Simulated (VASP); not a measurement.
BaC2, 3 atoms in the cell. It takes space group I4/mmm (No. 139, tetragonal). The conventional cell has a = 4.407 Å, b = 4.407 Å, c = 7.269 Å, α = 90.00°, β = 90.00°, γ = 90.00°. Ba (site symmetry 4/mmm) is surrounded by 10 C at 3.00 to 3.18 Å. Around C (site symmetry 4mm) lie 1 C at 1.26 Å. The cell comes from a database or a generator and needn't be the stable form of this composition.

```yaml
Program: VASP 6.6.1
Task: evGW0 quasiparticle levels
Functional: PBEsol
Potentials_or_basis: VASP PAW PBE potentials, release 64 (Ba_sv_GW, C_GW)
Cutoff: 500 eV
k_mesh: 4 × 4 × 4
Occupations: gaussian, width 0.01 eV
Spin: no spin polarisation
Ladder: free
GW_scheme: evGW0
GW_iterations: 4
Cutoff_of_the_response_function: 150
Frequency_points: 50
Empty_bands: 294
Further_INCAR_settings: ALGO = EVGW0; EDIFF = 1e-08; NBANDS = 303
```

Potentials or basis: VASP PAW PBE potentials, release 64 (Ba_sv_GW, C_GW).

Command:

```bash
$ cat potpaw_PBE.64/Ba_sv_GW/POTCAR potpaw_PBE.64/C_GW/POTCAR > POTCAR
$ cp INCAR.step1 INCAR
$ mpirun -np 4 vasp_std > vasp.out
$ cp INCAR.step2 INCAR
$ mpirun -np 4 vasp_std > vasp.out
$ cp INCAR.step3 INCAR
$ mpirun -np 4 vasp_std > vasp.out
```

Hardware: 4 MPI ranks on Intel(R) Xeon(R) Platinum 8488C (Sapphire Rapids), with other jobs on the host.

Estimate the wall time of this run.

Run time: 21 min on 4 MPI ranks on Intel(R) Xeon(R) Platinum 8488C (Sapphire Rapids), on a shared host, peak memory 1.1 GiB a rank. 
